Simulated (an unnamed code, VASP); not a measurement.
## SnSb: VASP beside the unnamed code

One calculation is typed for both programs; each brings its own data sets. How far apart do they land? The cell is taken from a series of runs on this material, whose earlier steps may have relaxed, scaled, displaced or heated it; both programs get it as it stands.

Main program and level: unnamed code; plane waves, with VASP 6.6.1 beside it; PBEsol.

## (1) Starting point

Symmetry: Pm-3m, No. 221, cubic system. The conventional cell has a = 3.732 Å, b = 3.732 Å, c = 3.732 Å, α = 90.00°, β = 90.00°, γ = 90.00°. Sn has 8 Sb at 3.23 Å nearest. Nearest to Sb lie 8 Sn at 3.23 Å. Farther neighbours are not listed.

## (2) VASP: relaxation of cell and atoms, PBEsol

The relaxed volume is the usual yardstick between codes: in a stiff, nearly cubic crystal its relative difference is about their pressure difference at one cell divided by the bulk modulus.

Lines of VASP's logs that name or quote its potential files are left out.

Contents of INCAR:

```
SYSTEM = SnSb
PREC = Accurate
ENCUT = 500
EDIFF = 1E-07
NELM = 120
ISMEAR = 1
SIGMA = 0.15
LREAL = .FALSE.
ALGO = Normal
GGA = PS
NBANDS = 15
LORBIT = 11
LWAVE = .FALSE.
LCHARG = .FALSE.
ISIF = 3
IBRION = 2
NSW = 80
EDIFFG = -0.005
LASPH = .TRUE.
GGA_COMPAT = .FALSE.
NELMIN = 4
KPAR = 2
```

Contents of POSCAR:

```
SnSb
1.0
    3.7315180000      0.0000000000      0.0000000000
    0.0000000000      3.7315180000      0.0000000000
    0.0000000000      0.0000000000      3.7315180000
Sn Sb
1 1
Direct
    0.5000000000      0.5000000000      0.5000000000
    0.0000000000      0.0000000000      0.0000000000
```

Contents of KPOINTS:

```
Automatic mesh
0
Gamma
10 10 10
0 0 0
```

The projector-augmented-wave data sets are Sn_d and Sb (PBE family, release 64).

The run is started by

```
$ mpirun -np 2 vasp_std
```

Numbers of over 12 decimals in the logs are rounded to 6 here.

Output:

```text
[banner, memory and clock lines left out]
running    2 mpi-ranks, on    1 nodes
 distrk:  each k-point on    1 cores,    2 groups
 distr:  one band on    1 cores,    1 groups

 POSCAR found type information on POSCAR SnSb
 POSCAR found :  2 types and       2 ions
|                                                                             |
|               ----> ADVICE to this user running VASP <----                  |
|                                                                             |
|     You enforced a specific xc type in the INCAR file but a different       |
|     [... a line on the potential file left out ...]
|     I HOPE YOU KNOW WHAT YOU ARE DOING!                                     |
|                                                                             |

 LDA part: xc-table for (Slater+PW92), standard interpolation
 POSCAR, INCAR and KPOINTS ok, starting setup
 FFT: planning ... GRIDC
 FFT: planning ... GRID_SOFT
 FFT: planning ... GRID
 WAVECAR not read
 entering main loop
       N       E                     dE             d eps       ncg     rms          rms(c)
DAV:   1     0.109371792894E+03    0.10937E+03   -0.86994E+03  1694   0.143E+03
DAV:   2    -0.411173779280E+00   -0.10978E+03   -0.10769E+03  1834   0.356E+02
DAV:   3    -0.850555440906E+01   -0.80944E+01   -0.79625E+01  2107   0.833E+01
DAV:   4    -0.869534414227E+01   -0.18979E+00   -0.18976E+00  1911   0.139E+01
DAV:   5    -0.870252113859E+01   -0.71770E-02   -0.71769E-02  2432   0.262E+00    0.232E+00
DAV:   6    -0.868185897350E+01    0.20662E-01   -0.27161E-02  2093   0.243E+00    0.129E+00
DAV:   7    -0.867507445235E+01    0.67845E-02   -0.15639E-02  2198   0.163E+00    0.157E-01
DAV:   8    -0.867471565665E+01    0.35880E-03   -0.11852E-03  2170   0.478E-01    0.303E-02
DAV:   9    -0.867471055893E+01    0.50977E-05   -0.67893E-05  2107   0.847E-02    0.152E-02
DAV:  10    -0.867471033823E+01    0.22069E-06   -0.36581E-06  2177   0.229E-02    0.303E-03
DAV:  11    -0.867471024690E+01    0.91330E-07   -0.36079E-07  2109   0.547E-03
   1 F= -.86747102E+01 E0= -.86747529E+01  d E =-.867471E+01
 curvature:   0.00 expect dE= 0.000E+00 dE for cont linesearch  0.000E+00
 trial: gam= 0.00000 g(F)=  0.000E+00 g(S)=  0.294E-04 ort = 0.000E+00 (trialstep = 0.100E+01)
 search vector abs. value=  0.294E-04
 bond charge predicted
       N       E                     dE             d eps       ncg     rms          rms(c)
DAV:   1    -0.867503964912E+01   -0.32931E-03   -0.71776E-03  2156   0.137E+00    0.994E-02
DAV:   2    -0.867477354492E+01    0.26610E-03   -0.43531E-04  2142   0.360E-01    0.440E-02
DAV:   3    -0.867471079635E+01    0.62749E-04   -0.17866E-04  2273   0.213E-01    0.576E-03
DAV:   4    -0.867470980116E+01    0.99519E-06   -0.48069E-06  1925   0.241E-02    0.269E-03
DAV:   5    -0.867470976843E+01    0.32735E-07   -0.35724E-07  2045   0.572E-03
   2 F= -.86747098E+01 E0= -.86747581E+01  d E =0.478474E-06
 trial-energy change:    0.000000  1 .order    0.000001   -0.000029    0.000031
 step:   0.4858(harm=  0.4858)  dis= 0.00000  next Energy=    -8.674717 (dE=-0.714E-05)
 bond charge predicted
       N       E                     dE             d eps       ncg     rms          rms(c)
DAV:   1    -0.867480332074E+01   -0.93520E-04   -0.18955E-03  2114   0.706E-01    0.511E-02
DAV:   2    -0.867473424843E+01    0.69072E-04   -0.11498E-04  2114   0.185E-01    0.227E-02
DAV:   3    -0.867471708544E+01    0.17163E-04   -0.47363E-05  2274   0.110E-01    0.296E-03
DAV:   4    -0.867471608556E+01    0.99989E-06   -0.12618E-06  1918   0.124E-02    0.137E-03
DAV:   5    -0.867471559917E+01    0.48638E-06   -0.78010E-08  1197   0.287E-03    0.458E-04
DAV:   6    -0.867471549770E+01    0.10147E-06   -0.22771E-08   945   0.175E-03    0.186E-04
DAV:   7    -0.867471551034E+01   -0.12642E-07   -0.44123E-09   966   0.646E-04
   3 F= -.86747155E+01 E0= -.86747609E+01  d E =-.526344E-05
 curvature:  -0.24 expect dE=-0.514E-08 dE for cont linesearch -0.514E-08
 trial: gam= 0.00000 g(F)=  0.603E-61 g(S)=  0.211E-07 ort =-0.788E-06 (trialstep = 0.897E+00)
 search vector abs. value=  0.212E-07
 reached required accuracy - stopping structural energy minimisation
```

From OUTCAR (step 2):

```text
ion  position               nearest neighbor table
   1  0.500  0.500  0.500-   2 3.23   2 3.23   2 3.23   2 3.23   2 3.23   2 3.23   2 3.23   2 3.23

  LATTYP: Found a simple cubic cell.
 ALAT       =     3.7315180000

 Subroutine GETGRP returns: Found 48 space group operations
 (whereof 48 operations were pure point group operations)

The static configuration has the point symmetry O_h .

 Found     56 irreducible k-points:

   k-points           NKPTS =     56   k-points in BZ     NKDIM =     56   number of bands    NBANDS=     15

   dimension x,y,z NGX =    28 NGY =   28 NGZ =   28
   dimension x,y,z NGXF=    56 NGYF=   56 NGZF=   56

   ENCUT  =  500.0 eV  36.75 Ry    6.06 a.u.   6.80  6.80  6.80*2*pi/ulx,y,z

   NELECT =      19.0000    total number of electrons

 k-points in reciprocal lattice and weights: Automatic mesh
   0.00000000  0.00000000  0.00000000       0.001
   0.10000000  0.00000000  0.00000000       0.006
   0.20000000  0.00000000  0.00000000       0.006
   0.30000000  0.00000000  0.00000000       0.006
   0.40000000  0.00000000  0.00000000       0.006
   0.50000000  0.00000000  0.00000000       0.003
   0.10000000  0.10000000  0.00000000       0.012
   0.20000000  0.10000000  0.00000000       0.024
   0.30000000  0.10000000  0.00000000       0.024
[...]
0.50000000  0.50000000  0.40000000       0.006
   0.50000000  0.50000000  0.50000000       0.001

 average (electrostatic) potential at core
       1 -98.2328       2 -84.0267

 E-fermi :   8.6320

 k-point     1 :       0.0000    0.0000    0.0000
  band No.  band energies     occupation
    ...
      6      -3.7695      2.00000
      7       4.8796      2.00000
      8       7.2461      2.00000
      9       7.2461      2.00000
     10       7.2461      2.00000
     11      11.9726      0.00000
     12      11.9726      0.00000
     13      15.7766      0.00000
     14      15.7766      0.00000
     15      15.7766      0.00000

 k-point     2 :       0.1000    0.0000    0.0000
  band No.  band energies     occupation
    ...
      6      -3.6619      2.00000
      7       4.3049      2.00000
      8       7.3647      2.00000
      9       7.3667      2.00000
     10       7.3667      2.00000
     11      12.0619      0.00000
     12      12.7099      0.00000
     13      15.1656      0.00000
     14      15.3198      0.00000
     15      15.3198      0.00000

 k-point     3 :       0.2000    0.0000    0.0000
  band No.  band energies     occupation
    ...
      6      -3.3415      2.00000
      7       3.0578      2.00000
      8       7.6837      2.00000
      9       7.7240      2.00000
     10       7.7240      2.00000
     11      12.3298      0.00000
     12      13.7032      0.00000
     13      14.2099      0.00000
     14      14.2099      0.00000
     15      14.6472      0.00000

  Total        0.0005405      0.0005405      0.0005405      0.0000000      0.0000000      0.0000000
  in kB        0.0166789      0.0166789      0.0166789      0.0000000      0.0000000      0.0000000
  external PRESSURE =       0.0166789 kB  Pullay stress =       0.0000000 kB

  energy-cutoff  :      500.00
  volume of cell :       51.92
      direct lattice vectors                 reciprocal lattice vectors
     3.730636741 -0.000000000 -0.000000000     0.268050756  0.000000000 -0.000000000
    -0.000000000  3.730636741 -0.000000000     0.000000000  0.268050756  0.000000000
     0.000000000 -0.000000000  3.730636741     0.000000000  0.000000000  0.268050756

 POSITION                                       TOTAL-FORCE (eV/Angst)
 -----------------------------------------------------------------------------------
      1.86532      1.86532      1.86532        -0.000000     -0.000000      0.000000
      0.00000      0.00000      0.00000         0.000000      0.000000     -0.000000
 -----------------------------------------------------------------------------------
    total drift:                                0.000000      0.000000      0.000000

  FREE ENERGIE OF THE ION-ELECTRON SYSTEM (eV)
  ---------------------------------------------------
  free  energy   TOTEN  =        -8.6747155103 eV

  energy  without entropy=       -8.6748517613  energy(sigma->0) =       -8.67476093

 reached required accuracy - stopping structural energy minimisation

 total charge
# of ion       s       p       d       tot
------------------------------------------
    1        1.287   0.881   9.990  12.158
    2        1.230   1.101   0.038   2.369
--------------------------------------------------
tot          2.517   1.982  10.028  14.527

[... 3 further parts left out ...]
```

## (3) the unnamed code: relaxation of cell and atoms, PBEsol

The unnamed code runs on its default PAW (the set named soft_2) files.

The same cell, functional, mesh and smearing now go to the unnamed code, which takes its cutoff from its data sets.

Contents of input.yaml:

```yaml
crystal:
  lattice:
    - [3.7315179523, 0.0, 0.0]
    - [0.0, 3.7315179523, 0.0]
    - [0.0, 0.0, 3.7315179523]
  atoms:
    - { symbol: Sn, position: [0.5, 0.5, 0.5] }
    - { symbol: Sb, position: [0.0, 0.0, 0.0] }
kpoints:
  mp_grid: { grid: [10, 10, 10] }
hamiltonian:
  xc: pbesol
scf:
  occupations: { method: methfessel_paxton, width: 0.15 }
output:
  forces: true
  stress: true
  eigenvalues: true
relax:
  adjacent_minimum: "off"
  f_tol: 0.001
  max_steps: 60
  cell: { stress_tol: 0.01 }
```

The run is started by

```
$ dft run input.yaml --threads 4 --pin off --max-ram 7168MiB --backend cpu --events-out ev --progress --plain --runs-dir out
```

Output:

```text
Engine: dft, aarch64-unknown-linux-gnu
Pseudopotentials: kind: paw
Pseudopotential: Sn, paw, valence charge 14, recommended cutoff 420 eV (normal), Sn.paw
Pseudopotential: Sb, paw, valence charge 15, recommended cutoff 420 eV (normal), Sb.paw
Functional definition: PBEsol
  exchange = pbesol_x
  correlation = pbesol_c
Crystal: 2 atoms, lattice volume = 51.959 Å³
Basis set: ecut = 420 eV, 1021 PW (Γ), exchange–correlation on 50×50×50 points (8 copies of the dense FFT grid, shifted against one another)
Bands: 19, of which v1, the nominal top of the filled ones, is band 15 counted from 1 (14 counted from 0)
Symmetry: 48 space group operations
Space group: Pm-3m (ITA 221), of the structure as read, at distance tolerance 3.7e-5 Å
k-points: 56 of 1000
Non-local potential: Sn, projectors of the file, l = 0: 2, l = 1: 2, l = 2: 2, l = 3: 2
Non-local potential: Sb, projectors of the file, l = 0: 2, l = 1: 2, l = 2: 2, l = 3: 2
PAW form: soft (Blöchl's): semilocal exchange-correlation on the pseudo side does not see the compensation charge
PAW frozen core: Sn, regenerated for the run's functional, and the local potential with it (the file was generated under x = pbe(κ = 0.804, μ = 0.219515), c = pbe(β = 0.066725))
PAW frozen core: Sb, regenerated for the run's functional, and the local potential with it (the file was generated under x = pbe(κ = 0.804, μ = 0.219515), c = pbe(β = 0.066725))
PAW one-centre angular grid: Sn, 590 points (default); XC on 64 Gauss nodes
PAW one-centre angular grid: Sb, 590 points (default); XC on 64 Gauss nodes
Initial density: superposition of atomic densities (neutral atoms: chi_scale 0, normalization atom), corrected by the library's trained network
Initial wavefunctions: pseudopotential atomic-orbital guess
Functional: x = pbesol(κ = 0.804, μ = 0.123457), c = pbesol(β = 0.046)
SCF iter   1: F=—  HF=-12357.721559 eV  |F-HF|=—  |Δ(HF+E_count)|=         —  Δρ=2.33e-3  dr2=2.13e-3  ethr=1.77e-3  ⟨swp⟩=5.9  Hψ=5258  notcnv=0
preconditioner: auto → Kerker (q_TF=auto, 2.476 Å⁻¹)  [metal: Δε(μ)=0.049 eV  Ē_g=17.621 eV  σ=0.150 eV  W_gap=0.26  n_scr=18 (ndim 8)  ℏωp=22.5 eV  f_vac=0.000  D(μ)=1.03/eV (n_scr^D=6)]
SCF iter   2: F=—  HF=-12357.718981 eV  |F-HF|=—  |Δ(HF+E_count)|=   2.58e-3  S|Δr|=    0.00e0  Δρ=1.49e-3  dr2=9.66e-4  ethr=7.35e-6  ⟨swp⟩=2.6  Hψ=2215  notcnv=0
SCF iter   3: F=—  HF=-12357.718684 eV  |F-HF|=—  |Δ(HF+E_count)|=   2.97e-4  S|Δr|=    0.00e0  Δρ=6.18e-4  dr2=9.77e-5  ethr=3.33e-6  ⟨swp⟩=2.0  Hψ=1865  notcnv=0
SCF iter   4: F=—  HF=-12357.718599 eV  |F-HF|=—  |Δ(HF+E_count)|=   8.55e-5  S|Δr|=    0.00e0  Δρ=1.72e-4  dr2=1.80e-5  ethr=3.37e-7  ⟨swp⟩=2.0  Hψ=1866  notcnv=0
SCF iter   5: F=—  HF=-12357.718595 eV  |F-HF|=—  |Δ(HF+E_count)|=   3.64e-6  S|Δr|=    0.00e0  Δρ=1.35e-4  dr2=7.63e-6  ethr=6.22e-8  ⟨swp⟩=1.1  Hψ=1063  notcnv=0
SCF iter   6: F=—  HF=-12357.718591 eV  |F-HF|=—  |Δ(HF+E_count)|=   3.87e-6  S|Δr|=    0.00e0  Δρ=3.21e-5  dr2=3.99e-7  ethr=2.63e-8  ⟨swp⟩=2.0  Hψ=1830  notcnv=0
SCF iter   7: F=-12357.718591 eV  HF=-12357.718591 eV  |F-HF|=8.85e-9  |Δ(HF+E_count)|=   2.22e-7  S|Δr|=    0.00e0  Δρ=4.44e-6  dr2=9.16e-9  ethr=3.45e-10  ⟨swp⟩=6.8  Hψ=5278  notcnv=0
SCF 1 converged in 7 iterations: F = -12357.718591 eV  dr2 = 9.16e-9
  greatest PAW one-centre occupation: 0.996 electrons in one spin orbital (limit 2), on the Sb atom at site 1 (counted from 0), in its partial waves of l = 2
relax step   1: F+E_penalty+E_count = -12357.71859092 eV  Δ(F+E_penalty+E_count) = +0.000e0 eV  max|allowed force component| = 2.090e-29 eV/Å  Δτ_max = 0.0000 Å  P = -0.036 GPa  Ω = 51.959 Å³  (7 SCF iters, dr2 threshold 1.00e-7 eV, accepted)
[...]
relax step   2: F+E_penalty+E_count = -12357.71860440 eV  Δ(F+E_penalty+E_count) = -1.347e-5 eV  max|allowed force component| = 5.785e-30 eV/Å  Δτ_max = 0.0000 Å  P = +0.017 GPa  Ω = 51.915 Å³  energy of the carried Pulay correction = +1.083e-5 eV  (3 SCF iters, dr2 threshold 3.30e-9 eV, accepted)
[...]
relax step   3: F+E_penalty+E_count = -12357.71860168 eV  Δ(F+E_penalty+E_count) = +2.721e-6 eV  max|allowed force component| = 3.353e-30 eV/Å  Δτ_max = 0.0000 Å  P = -0.000 GPa  Ω = 51.929 Å³  energy of the carried Pulay correction = +7.367e-6 eV  (3 SCF iters, dr2 threshold 7.31e-10 eV, accepted)
[...]
relax step   4: F+E_penalty+E_count = -12357.71860028 eV  Δ(F+E_penalty+E_count) = +1.396e-6 eV  max|allowed force component| = 7.823e-30 eV/Å  Δτ_max = 0.0000 Å  P = -0.000 GPa  Ω = 51.929 Å³  stress off target by 4.91e-5 GPa  SCF on the basis re-selected at this cell (its energy is not comparable with the rows above)  (8 SCF iters)
basis re-selected at this cell: Δ(F+E_penalty+E_count) = +1.396e-6 eV, ΔP = -0.000 GPa vs the last step (what re-selecting the basis moved, of the pressure what is left beyond the Pulay correction that the steps carried, after the strain that the cell walked since its last selection, with what the two solves' SCF thresholds leave and, on support functions, any second-order correction that the steps lacked; it is no m [...]
SCF converged after 8 iterations
Stability not checked: this state was not tested for a lower state beside it, because cold or Methfessel-Paxton smearing, or corrected tetrahedra, fill the levels in a way that the test cannot read (fill_not_monotonic; see scf.lower_state_search)
Free energy (F): -12357.718600 eV
Harris-Foulkes:  -12357.718600 eV  (|F-HF|=3.64e-12)
Internal energy: -12357.718722 eV  (E = F + TS)
E sigma→0 (E₀):  -12357.718631 eV
Entropy (-TS):   0.000121 eV (0.061 meV/atom)
Fermi energy:    11.710258 eV
--- Per-component energies (eV) ---
  E_band       = -210.891160
  E_kinetic    = 394.499229
  E_local      = -2201.854837  (includes V_loc(G=0)·N_el)
  E_nonlocal   = 332.922021
  E_hartree    = 1151.891428
  E_xc         = -517.817033
  E_vxc        = -194.773244  (∫ρ·V_xc dr)
  E_paw        = -8562.797014  (= ΣΔE_a)
  E_vpaw       = -845.467199  (= ΣTr[D̂ρ^β])
  E_aug_tail   = -0.000002  (compensation charges beyond the density's cutoff)
  E_ewald      = -2955.179211
  E_core_change = 0.616697  (= ΣΔE_core)
  E_smearing   = 0.000121  (= −TS)
  E_closure    = -0.000000  (closes the sum)
  Σ components = -12357.718600   (vs F -12357.718600, Δ=0.00e0)
--- Forces (eV/Å), atoms counted from 1 ---
  atom   1  Sn    -0.00000000    -0.00000000     0.00000000
  atom   2  Sb    -0.00000000     0.00000000    -0.00000000
  max |Σ_I F_I| component: 1.59e-29 eV/Å
--- Stress (GPa, compression-positive) ---
       -0.000049       0.000000       0.000000
        0.000000      -0.000049       0.000000
        0.000000       0.000000      -0.000049
  P = ⅓ Tr σ = -0.0000 GPa (-0.000 kbar)
--- Band table (eV; the first three rows and the last of 56) ---
  k-point 0: bands = [... 11 lower, 7.9451, 10.3251, 10.3251, 10.3251, 15.0627, 15.0627, 18.8484, 18.8484]
  k-point 1: bands = [... 11 lower, 7.3741, 10.4411, 10.4455, 10.4455, 15.1527, 15.8044, 18.2379, 18.3995]
  k-point 2: bands = [... 11 lower, 6.1320, 10.7574, 10.8023, 10.8023, 15.4230, 16.7769, 17.2949, 17.2949]
  k-point 55: bands = [... 11 lower, 6.5698, 9.0393, 9.0393, 9.0393, 9.9026, 9.9026, 9.9026, 28.4449]
--- Relaxed structure (3 steps of the walk, 3 accepted, 1 SCFs on fresh bases) ---
  F+E_penalty+E_count = -12357.71860028 eV   max|allowed force component| = 7.823e-30 eV/Å   (the final SCF, on the basis selected at the relaxed cell)
  cell:  # Å, volume = 51.9287 Å³
    - [3.730806, 0, 0]
    - [0, 3.730806, 0]
    - [0, 0, 3.730806]
  atoms:
    - { symbol: Sn, position: [0.5, 0.5, 0.5] }
    - { symbol: Sb, position: [0, 0, 0] }
```

Run time: 4.4 s. Hardware: 4 threads of Arm Neoverse V1, shared host; peak memory 0.39 GiB.

## (4) Differences

Known differences besides the potentials themselves: the data sets hold 29 valence electrons in the unnamed code (on its default PAW (the set named soft_2) files) and 19 in VASP; the cutoff is 420 eV in the unnamed code and 500 eV in VASP; the unnamed code makes its cores anew for this functional, VASP keeps those of its PBE data sets; the unnamed code adds a Pulay correction to the stress that steers its cell, VASP none. Total energies have different zeros and are not compared.

Compared:

| quantity | unnamed code | VASP | difference |
| --- | --- | --- | --- |
| volume (Å³) | 51.93 | 51.92 | +0.01 % |
| edge a after relaxation, in the typed setting (Å) | 3.731 | 3.731 | +0.01 % |

[end of part 1 of 2]

[Lines on the potential files, build, host, timing and source positions are cut from VASP's logs without a mark.]

[Logs are printed without paths, hosts, clocks, repeated set-up lines and the standing remarks that a program may print on its own settings, such as how far it seeks lower states.]

[Hosts, paths, dates, database ids (printed as entryN), source tags and the programs' standing remarks are cut or masked in the printed files.]

[VASP runs that did not converge can be left out without a line of their own.]
